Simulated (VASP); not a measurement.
# Li3As: NMR shieldings, part 2 of 5

Aim: NMR shielding tensors and field gradients of Li3As. The cell has space group P6_3/mmc. The start is a cell from a database of measured crystal structures.

VASP 6.6.1, plane waves and PAW; the level of theory is named at each step.

So far. Step 2 (Ground state): The cell has a gap of 0.811 eV on this mesh and a pressure of -2.9 GPa, which holds the misfit of the given cell and coordinates with this functional, and any error of cutoff, mesh and data sets. Spin-orbit coupling is left out, which can shift or reorder these edges. Forces of up to 0.46 eV/Å remain in these settings, with PBE data sets under LDA.

The database entry behind the starting cell is an old determination (1937), so it need not match the best structure at ambient conditions.

**3. Shielding tensors**

This step: chemical shifts by linear response (GIPAW), LDA; plane waves and PAW (As, Li_sv) (VASP 6.6.1).

LCHIMAG computes the induced currents by linear response. It needs tightly converged orbitals and a cutoff well above the default; LEFG adds the field gradients at no cost.

INCAR reads:

```
SYSTEM = Li3As
PREC = Accurate
ENCUT = 700
EDIFF = 1E-09
NELM = 100
ISMEAR = 0
SIGMA = 0.01
LREAL = .FALSE.
ALGO = Normal
GGA = CA
NBANDS = 22
LWAVE = .FALSE.
LCHARG = .FALSE.
KPAR = 8
LCHIMAG = .TRUE.
LEFG = .TRUE.
DQ = 0.001
ICHIBARE = 1
LNMR_SYM_RED = .TRUE.
```

POSCAR reads:

```
Li3As
1.0
    4.3870000000      0.0000000000      0.0000000000
   -2.1935000000      3.7992534464      0.0000000000
    0.0000000000      0.0000000000      7.8100000000
As Li
2 6
Direct
    0.3333333333      0.6666666667      0.2500000000
    0.6666666667      0.3333333333      0.7500000000
    0.0000000000      0.0000000000      0.2500000000
    0.0000000000      0.0000000000      0.7500000000
    0.3333333333      0.6666666667      0.5970000000
    0.6666666667      0.3333333333      0.0970000000
    0.3333333333      0.6666666667      0.9030000000
    0.6666666667      0.3333333333      0.4030000000
```

KPOINTS reads:

```
Automatic mesh
0
Gamma
11 11 6
0 0 0
```

Potentials, in the order of the species: As and Li_sv (LDA family, release 64).

Run with:

```
> mpirun -np 8 vasp_std
```

The log of the run:

```text
[banner, memory and clock lines left out]
running    8 mpi-ranks, on    1 nodes
 distrk:  each k-point on    1 cores,    8 groups
 distr:  one band on    1 cores,    1 groups

 POSCAR found type information on POSCAR AsLi
 POSCAR found :  2 types and       8 ions
 [... a notice as in an earlier step ...]

 LDA part: xc-table for (Slater(with rela. corr.)+CA(PZ))
 , standard interpolation
 POSCAR, INCAR and KPOINTS ok, starting setup
 FFT: planning ... GRIDC
 FFT: planning ... GRID_SOFT
 FFT: planning ... GRID
 WAVECAR not read
 entering main loop
       N       E                     dE             d eps       ncg     rms          rms(c)
DAV:   1     0.174323259193E+03    0.17432E+03   -0.13936E+04  2816   0.153E+03
DAV:   2     0.904524730294E+00   -0.17342E+03   -0.16406E+03  3034   0.361E+02
DAV:   3    -0.260875234653E+02   -0.26992E+02   -0.26811E+02  4764   0.795E+01
DAV:   4    -0.294860119000E+02   -0.33985E+01   -0.33712E+01  4510   0.386E+01
DAV:   5    -0.297716288257E+02   -0.28562E+00   -0.28557E+00  4344   0.789E+00    0.395E+00
DAV:   6    -0.291470800004E+02    0.62455E+00   -0.95672E-01  3492   0.384E+00    0.213E+00
DAV:   7    -0.290239975173E+02    0.12308E+00   -0.50027E-01  4126   0.225E+00    0.751E-01
DAV:   8    -0.290176721394E+02    0.63254E-02   -0.88392E-02  3500   0.132E+00    0.226E-01
DAV:   9    -0.290166952489E+02    0.97689E-03   -0.99414E-03  3662   0.396E-01    0.158E-01
DAV:  10    -0.290167226422E+02   -0.27393E-04   -0.13435E-03  3894   0.196E-01    0.351E-02
DAV:  11    -0.290167207460E+02    0.18961E-05   -0.70581E-05  3992   0.487E-02    0.121E-02
DAV:  12    -0.290167219487E+02   -0.12027E-05   -0.59122E-06  4436   0.129E-02    0.429E-03
DAV:  13    -0.290167210116E+02    0.93719E-06   -0.41666E-06  3556   0.653E-03    0.148E-03
DAV:  14    -0.290167210413E+02   -0.29699E-07   -0.33647E-07  4104   0.270E-03    0.137E-03
DAV:  15    -0.290167210389E+02    0.23329E-08   -0.69774E-09  3832   0.429E-04    0.654E-04
DAV:  16    -0.290167210370E+02    0.18881E-08   -0.53148E-09  3482   0.282E-04    0.142E-04
DAV:  17    -0.290167210371E+02   -0.72987E-10   -0.91843E-10  2484   0.171E-04
ion   1
     0.0000000    -0.0000000     0.0000000    -0.6086608    -0.0000000     0.0000000
     0.0000490    -0.0000000     0.0000000    -0.6086608    -0.0000000     0.0000000
     0.0000675    -0.0000000     0.0000000    -0.6086608    -0.0000000     0.0000000
     0.0000929    -0.0000000     0.0000000    -0.6086608    -0.0000000     0.0000000
     0.0001280    -0.0000000     0.0000000    -0.6086608    -0.0000000     0.0000000

     0.0000000    -0.0000000     0.0000000   -24.7064372    -0.0000000     0.0000000
     0.0000490    -0.0000000     0.0000000   -24.7054667    -0.0000000     0.0000000
     0.0000675    -0.0000000     0.0000000   -24.7049163    -0.0000000     0.0000000
     0.0000929    -0.0000000     0.0000000   -24.7040204    -0.0000000     0.0000000
     0.0001280    -0.0000000     0.0000000   -24.7025693    -0.0000000     0.0000000

ion   2
     0.0000000     0.0000000     0.0000000    -0.6086608    -0.0000000     0.0000000
     0.0000490     0.0000000     0.0000000    -0.6086608    -0.0000000     0.0000000
     0.0000675     0.0000000     0.0000000    -0.6086608    -0.0000000     0.0000000
     0.0000929     0.0000000     0.0000000    -0.6086608    -0.0000000     0.0000000
     0.0001280     0.0000000     0.0000000    -0.6086608    -0.0000000     0.0000000

     0.0000000     0.0000000     0.0000000   -24.7064372    -0.0000000     0.0000000
     0.0000490     0.0000000     0.0000000   -24.7054667    -0.0000000     0.0000000
     0.0000675     0.0000000     0.0000000   -24.7049163    -0.0000000     0.0000000
     0.0000929     0.0000000     0.0000000   -24.7040204    -0.0000000     0.0000000
     0.0001280     0.0000000     0.0000000   -24.7025693    -0.0000000     0.0000000

ion   3
     0.0000000     0.0000000    -0.0000000    -1.4072608     0.0000000     0.0000000
     0.0000222     0.0000000    -0.0000000    -1.4072608     0.0000000     0.0000000
     0.0000306     0.0000000    -0.0000000    -1.4072608     0.0000000     0.0000000
     0.0000422     0.0000000    -0.0000000    -1.4072608     0.0000000     0.0000000
     0.0000581     0.0000000    -0.0000000    -1.4072608     0.0000000     0.0000000

     0.0000000     0.0000000    -0.0000000    -1.5757838     0.0000000     0.0000000
     0.0000222     0.0000000    -0.0000000    -1.5757838     0.0000000     0.0000000
     0.0000306     0.0000000    -0.0000000    -1.5757838     0.0000000     0.0000000
     0.0000422     0.0000000    -0.0000000    -1.5757838     0.0000000     0.0000000
     0.0000581     0.0000000    -0.0000000    -1.5757837     0.0000000     0.0000000

ion   4
     0.0000000     0.0000000    -0.0000000    -1.4072608    -0.0000000     0.0000000
     0.0000222     0.0000000    -0.0000000    -1.4072608    -0.0000000     0.0000000
     0.0000306     0.0000000    -0.0000000    -1.4072608    -0.0000000     0.0000000
     0.0000422     0.0000000    -0.0000000    -1.4072608    -0.0000000     0.0000000
     0.0000581     0.0000000    -0.0000000    -1.4072608    -0.0000000     0.0000000

     0.0000000     0.0000000    -0.0000000    -1.5757838    -0.0000000     0.0000000
     0.0000222     0.0000000    -0.0000000    -1.5757838    -0.0000000     0.0000000
     0.0000306     0.0000000    -0.0000000    -1.5757838    -0.0000000     0.0000000
     0.0000422     0.0000000    -0.0000000    -1.5757838    -0.0000000     0.0000000
     0.0000581     0.0000000    -0.0000000    -1.5757837    -0.0000000     0.0000000

ion   5
     0.0000000     0.0000000     0.0000000     0.3195359    -0.0000000     0.0000000
     0.0000222     0.0000000     0.0000000     0.3195359    -0.0000000     0.0000000
     0.0000306     0.0000000     0.0000000     0.3195359    -0.0000000     0.0000000
     0.0000422     0.0000000     0.0000000     0.3195359    -0.0000000     0.0000000
     0.0000581     0.0000000     0.0000000     0.3195359    -0.0000000     0.0000000

     0.0000000     0.0000000     0.0000000     0.3578011    -0.0000000     0.0000000
     0.0000222     0.0000000     0.0000000     0.3578011    -0.0000000     0.0000000
     0.0000306     0.0000000     0.0000000     0.3578011    -0.0000000     0.0000000
     0.0000422     0.0000000     0.0000000     0.3578011    -0.0000000     0.0000000
     0.0000581     0.0000000     0.0000000     0.3578011    -0.0000000     0.0000000

ion   6
     0.0000000     0.0000000    -0.0000000     0.3195359    -0.0000000     0.0000000
     0.0000222     0.0000000    -0.0000000     0.3195359    -0.0000000     0.0000000
     0.0000306     0.0000000    -0.0000000     0.3195359    -0.0000000     0.0000000
[...]
RMM:   8    -0.102229349450E+03   -0.40345E-05   -0.13959E-05 13510   0.152E-02
RMM:   9    -0.102229349836E+03   -0.38605E-06   -0.17700E-06 12673   0.436E-03
RMM:  10    -0.102229349872E+03   -0.36296E-07   -0.11704E-07 11861   0.108E-03
RMM:  11    -0.102229349875E+03   -0.26167E-08   -0.10960E-08 10044   0.295E-04
RMM:  12    -0.102229349875E+03   -0.21268E-09   -0.73245E-10  8340   0.950E-05
BDIR= 3  IDIR= 1  IQ=  0
DAV:   1    -0.107522007388E+04   -0.10752E+04   -0.28370E-10  5328   0.116E-04
DAV:   2    -0.107522007388E+04   -0.20009E-10   -0.14256E-10  5112   0.725E-05
       N       E                     dE             d eps       ncg     rms
RMM:   1    -0.983999862217E+02   -0.98400E+02   -0.82544E+02 12341   0.122E+02
RMM:   2    -0.102088318465E+03   -0.36883E+01   -0.12195E+01 12939   0.200E+01
RMM:   3    -0.102301251987E+03   -0.21293E+00   -0.14206E+00 12853   0.745E+00
RMM:   4    -0.102324829403E+03   -0.23577E-01   -0.22862E-01 13783   0.322E+00
RMM:   5    -0.102327079854E+03   -0.22505E-02   -0.87179E-03 13687   0.528E-01
RMM:   6    -0.102327386328E+03   -0.30647E-03   -0.13946E-03 14106   0.186E-01
RMM:   7    -0.102327425777E+03   -0.39449E-04   -0.16650E-04 13570   0.542E-02
RMM:   8    -0.102327429765E+03   -0.39888E-05   -0.13718E-05 13368   0.151E-02
RMM:   9    -0.102327430154E+03   -0.38864E-06   -0.18031E-06 12614   0.441E-03
RMM:  10    -0.102327430193E+03   -0.38586E-07   -0.13132E-07 11803   0.112E-03
RMM:  11    -0.102327430195E+03   -0.28544E-08   -0.11387E-08  9985   0.299E-04
RMM:  12    -0.102327430196E+03   -0.21765E-09   -0.73363E-10  8302   0.957E-05
BDIR= 3  IDIR= 1  IQ=  1
DAV:   1    -0.107521827280E+04   -0.10752E+04   -0.26671E-02  7684   0.973E-01
DAV:   2    -0.107521839416E+04   -0.12136E-03   -0.12136E-03  7922   0.229E-01
DAV:   3    -0.107521839855E+04   -0.43886E-05   -0.43885E-05 10352   0.356E-02
DAV:   4    -0.107521839859E+04   -0.37856E-07   -0.37873E-07  8522   0.439E-03
DAV:   5    -0.107521839859E+04   -0.16951E-08   -0.16802E-08 10460   0.721E-04
DAV:   6    -0.107521839859E+04   -0.70486E-11   -0.19803E-10  6092   0.103E-04
       N       E                     dE             d eps       ncg     rms
RMM:   1    -0.985296732982E+02   -0.98530E+02   -0.82627E+02 12345   0.122E+02
RMM:   2    -0.102187803486E+03   -0.36581E+01   -0.12101E+01 12940   0.200E+01
RMM:   3    -0.102398134835E+03   -0.21033E+00   -0.14277E+00 12872   0.745E+00
RMM:   4    -0.102421585917E+03   -0.23451E-01   -0.22798E-01 13834   0.322E+00
RMM:   5    -0.102423827204E+03   -0.22413E-02   -0.86825E-03 13740   0.528E-01
RMM:   6    -0.102424133839E+03   -0.30663E-03   -0.13996E-03 14190   0.187E-01
RMM:   7    -0.102424173185E+03   -0.39346E-04   -0.16534E-04 13679   0.541E-02
RMM:   8    -0.102424177173E+03   -0.39878E-05   -0.13826E-05 13503   0.151E-02
RMM:   9    -0.102424177565E+03   -0.39189E-06   -0.18160E-06 12705   0.442E-03
RMM:  10    -0.102424177604E+03   -0.38873E-07   -0.13200E-07 11875   0.111E-03
RMM:  11    -0.102424177607E+03   -0.27899E-08   -0.10963E-08 10047   0.295E-04
RMM:  12    -0.102424177607E+03   -0.20263E-09   -0.65581E-10  8358   0.940E-05
BDIR= 3  IDIR= 2  IQ= -1
DAV:   1    -0.107517272087E+04   -0.10752E+04   -0.26672E-02  7712   0.973E-01
DAV:   2    -0.107517284163E+04   -0.12076E-03   -0.12076E-03  8024   0.228E-01
DAV:   3    -0.107517284595E+04   -0.43176E-05   -0.43176E-05 10532   0.357E-02
DAV:   4    -0.107517284598E+04   -0.38396E-07   -0.38381E-07  8734   0.444E-03
DAV:   5    -0.107517284599E+04   -0.16248E-08   -0.16143E-08 10478   0.713E-04
DAV:   6    -0.107517284599E+04    0.22737E-11   -0.19392E-10  6118   0.104E-04
       N       E                     dE             d eps       ncg     rms
RMM:   1    -0.984019672890E+02   -0.98402E+02   -0.82554E+02 12376   0.122E+02
RMM:   2    -0.102054198355E+03   -0.36522E+01   -0.12053E+01 12773   0.199E+01
RMM:   3    -0.102256458553E+03   -0.20226E+00   -0.13897E+00 12681   0.741E+00
RMM:   4    -0.102279592915E+03   -0.23134E-01   -0.22734E-01 13638   0.323E+00
RMM:   5    -0.102281813999E+03   -0.22211E-02   -0.85233E-03 13540   0.526E-01
RMM:   6    -0.102282128721E+03   -0.31472E-03   -0.14244E-03 13812   0.189E-01
RMM:   7    -0.102282171126E+03   -0.42405E-04   -0.18686E-04 13384   0.563E-02
RMM:   8    -0.102282175456E+03   -0.43295E-05   -0.14107E-05 13218   0.148E-02
RMM:   9    -0.102282175833E+03   -0.37698E-06   -0.16513E-06 12315   0.415E-03
RMM:  10    -0.102282175869E+03   -0.36312E-07   -0.13012E-07 11565   0.107E-03
RMM:  11    -0.102282175872E+03   -0.29168E-08   -0.11511E-08  9435   0.289E-04
RMM:  12    -0.102282175872E+03   -0.23019E-09   -0.77607E-10  7887   0.930E-05
BDIR= 3  IDIR= 2  IQ=  0
DAV:   1    -0.107522007388E+04   -0.10752E+04   -0.28363E-10  5328   0.116E-04
DAV:   2    -0.107522007388E+04   -0.22283E-10   -0.14263E-10  5112   0.725E-05
       N       E                     dE             d eps       ncg     rms
RMM:   1    -0.984448540243E+02   -0.98445E+02   -0.82589E+02 12384   0.122E+02
RMM:   2    -0.102098695513E+03   -0.36538E+01   -0.12032E+01 12770   0.199E+01
RMM:   3    -0.102301667010E+03   -0.20297E+00   -0.13944E+00 12676   0.741E+00
RMM:   4    -0.102324830908E+03   -0.23164E-01   -0.22754E-01 13626   0.323E+00
RMM:   5    -0.102327066468E+03   -0.22356E-02   -0.86114E-03 13535   0.527E-01
RMM:   6    -0.102327382866E+03   -0.31640E-03   -0.14304E-03 13821   0.189E-01
RMM:   7    -0.102327425468E+03   -0.42601E-04   -0.18799E-04 13379   0.564E-02
RMM:   8    -0.102327429780E+03   -0.43122E-05   -0.13861E-05 13201   0.147E-02
RMM:   9    -0.102327430153E+03   -0.37321E-06   -0.16470E-06 12307   0.416E-03
RMM:  10    -0.102327430190E+03   -0.36801E-07   -0.13514E-07 11536   0.108E-03
RMM:  11    -0.102327430193E+03   -0.30077E-08   -0.11646E-08  9429   0.291E-04
RMM:  12    -0.102327430193E+03   -0.23726E-09   -0.80970E-10  7898   0.941E-05
BDIR= 3  IDIR= 2  IQ=  1
DAV:   1    -0.107526717514E+04   -0.10753E+04   -0.26671E-02  7718   0.973E-01
DAV:   2    -0.107526729770E+04   -0.12256E-03   -0.12256E-03  7968   0.228E-01
DAV:   3    -0.107526730213E+04   -0.44290E-05   -0.44290E-05 10498   0.358E-02
DAV:   4    -0.107526730217E+04   -0.39640E-07   -0.39640E-07  8664   0.448E-03
DAV:   5    -0.107526730217E+04   -0.17096E-08   -0.17202E-08 10574   0.731E-04
DAV:   6    -0.107526730217E+04   -0.63665E-11   -0.19020E-10  6108   0.102E-04
       N       E                     dE             d eps       ncg     rms
RMM:   1    -0.984827703506E+02   -0.98483E+02   -0.82620E+02 12382   0.122E+02
RMM:   2    -0.102142450473E+03   -0.36597E+01   -0.12053E+01 12775   0.199E+01
RMM:   3    -0.102345678296E+03   -0.20323E+00   -0.13975E+00 12683   0.741E+00
RMM:   4    -0.102368770757E+03   -0.23092E-01   -0.22740E-01 13633   0.323E+00
RMM:   5    -0.102371010565E+03   -0.22398E-02   -0.86459E-03 13545   0.527E-01
RMM:   6    -0.102371327313E+03   -0.31675E-03   -0.14309E-03 13822   0.189E-01
RMM:   7    -0.102371369985E+03   -0.42671E-04   -0.18866E-04 13383   0.565E-02
RMM:   8    -0.102371374295E+03   -0.43100E-05   -0.13726E-05 13201   0.146E-02
RMM:   9    -0.102371374663E+03   -0.36838E-06   -0.16311E-06 12319   0.413E-03
RMM:  10    -0.102371374699E+03   -0.36429E-07   -0.13373E-07 11541   0.106E-03
RMM:  11    -0.102371374702E+03   -0.28890E-08   -0.10750E-08  9423   0.283E-04
RMM:  12    -0.102371374702E+03   -0.22992E-09   -0.86403E-10  7874   0.933E-05
       N       E                     dE             d eps       ncg     rms
RLQ:   1    -0.194390486949E+00   -0.19439E+00   -0.37893E-01  9984   0.126E+00
RLQ:   2    -0.206762700553E+00   -0.12372E-01   -0.46859E-02 12529   0.377E-01
RLQ:   3    -0.207140027123E+00   -0.37733E-03   -0.11949E-03 12634   0.653E-02
RLQ:   4    -0.207164309736E+00   -0.24283E-04   -0.96949E-05 12863   0.156E-02
RLQ:   5    -0.207165982754E+00   -0.16730E-05   -0.48865E-06 10523   0.417E-03
RLQ:   6    -0.207166115412E+00   -0.13266E-06   -0.56010E-07  9333   0.110E-03
RLQ:   7    -0.207166126071E+00   -0.10659E-07   -0.27124E-08  8822   0.316E-04
RLQ:   8    -0.207166126812E+00   -0.74085E-09   -0.28338E-09  8091   0.101E-04
```

It took 61 min on 8 MPI ranks of AMD EPYC 7R43, shared host; peak memory 21 GiB; 8.2 h of CPU time.

(Continued in part 3 of 5.)

[Lines on the potential files, build, host, timing and source positions are cut from VASP's logs without a mark.]

[Logs are printed without paths, hosts, clocks, repeated set-up lines and the standing remarks that a program may print on its own settings, such as how far it seeks lower states.]

[Hosts, paths, dates, database ids (printed as entryN), source tags and the programs' standing remarks are cut or masked in the printed files.]
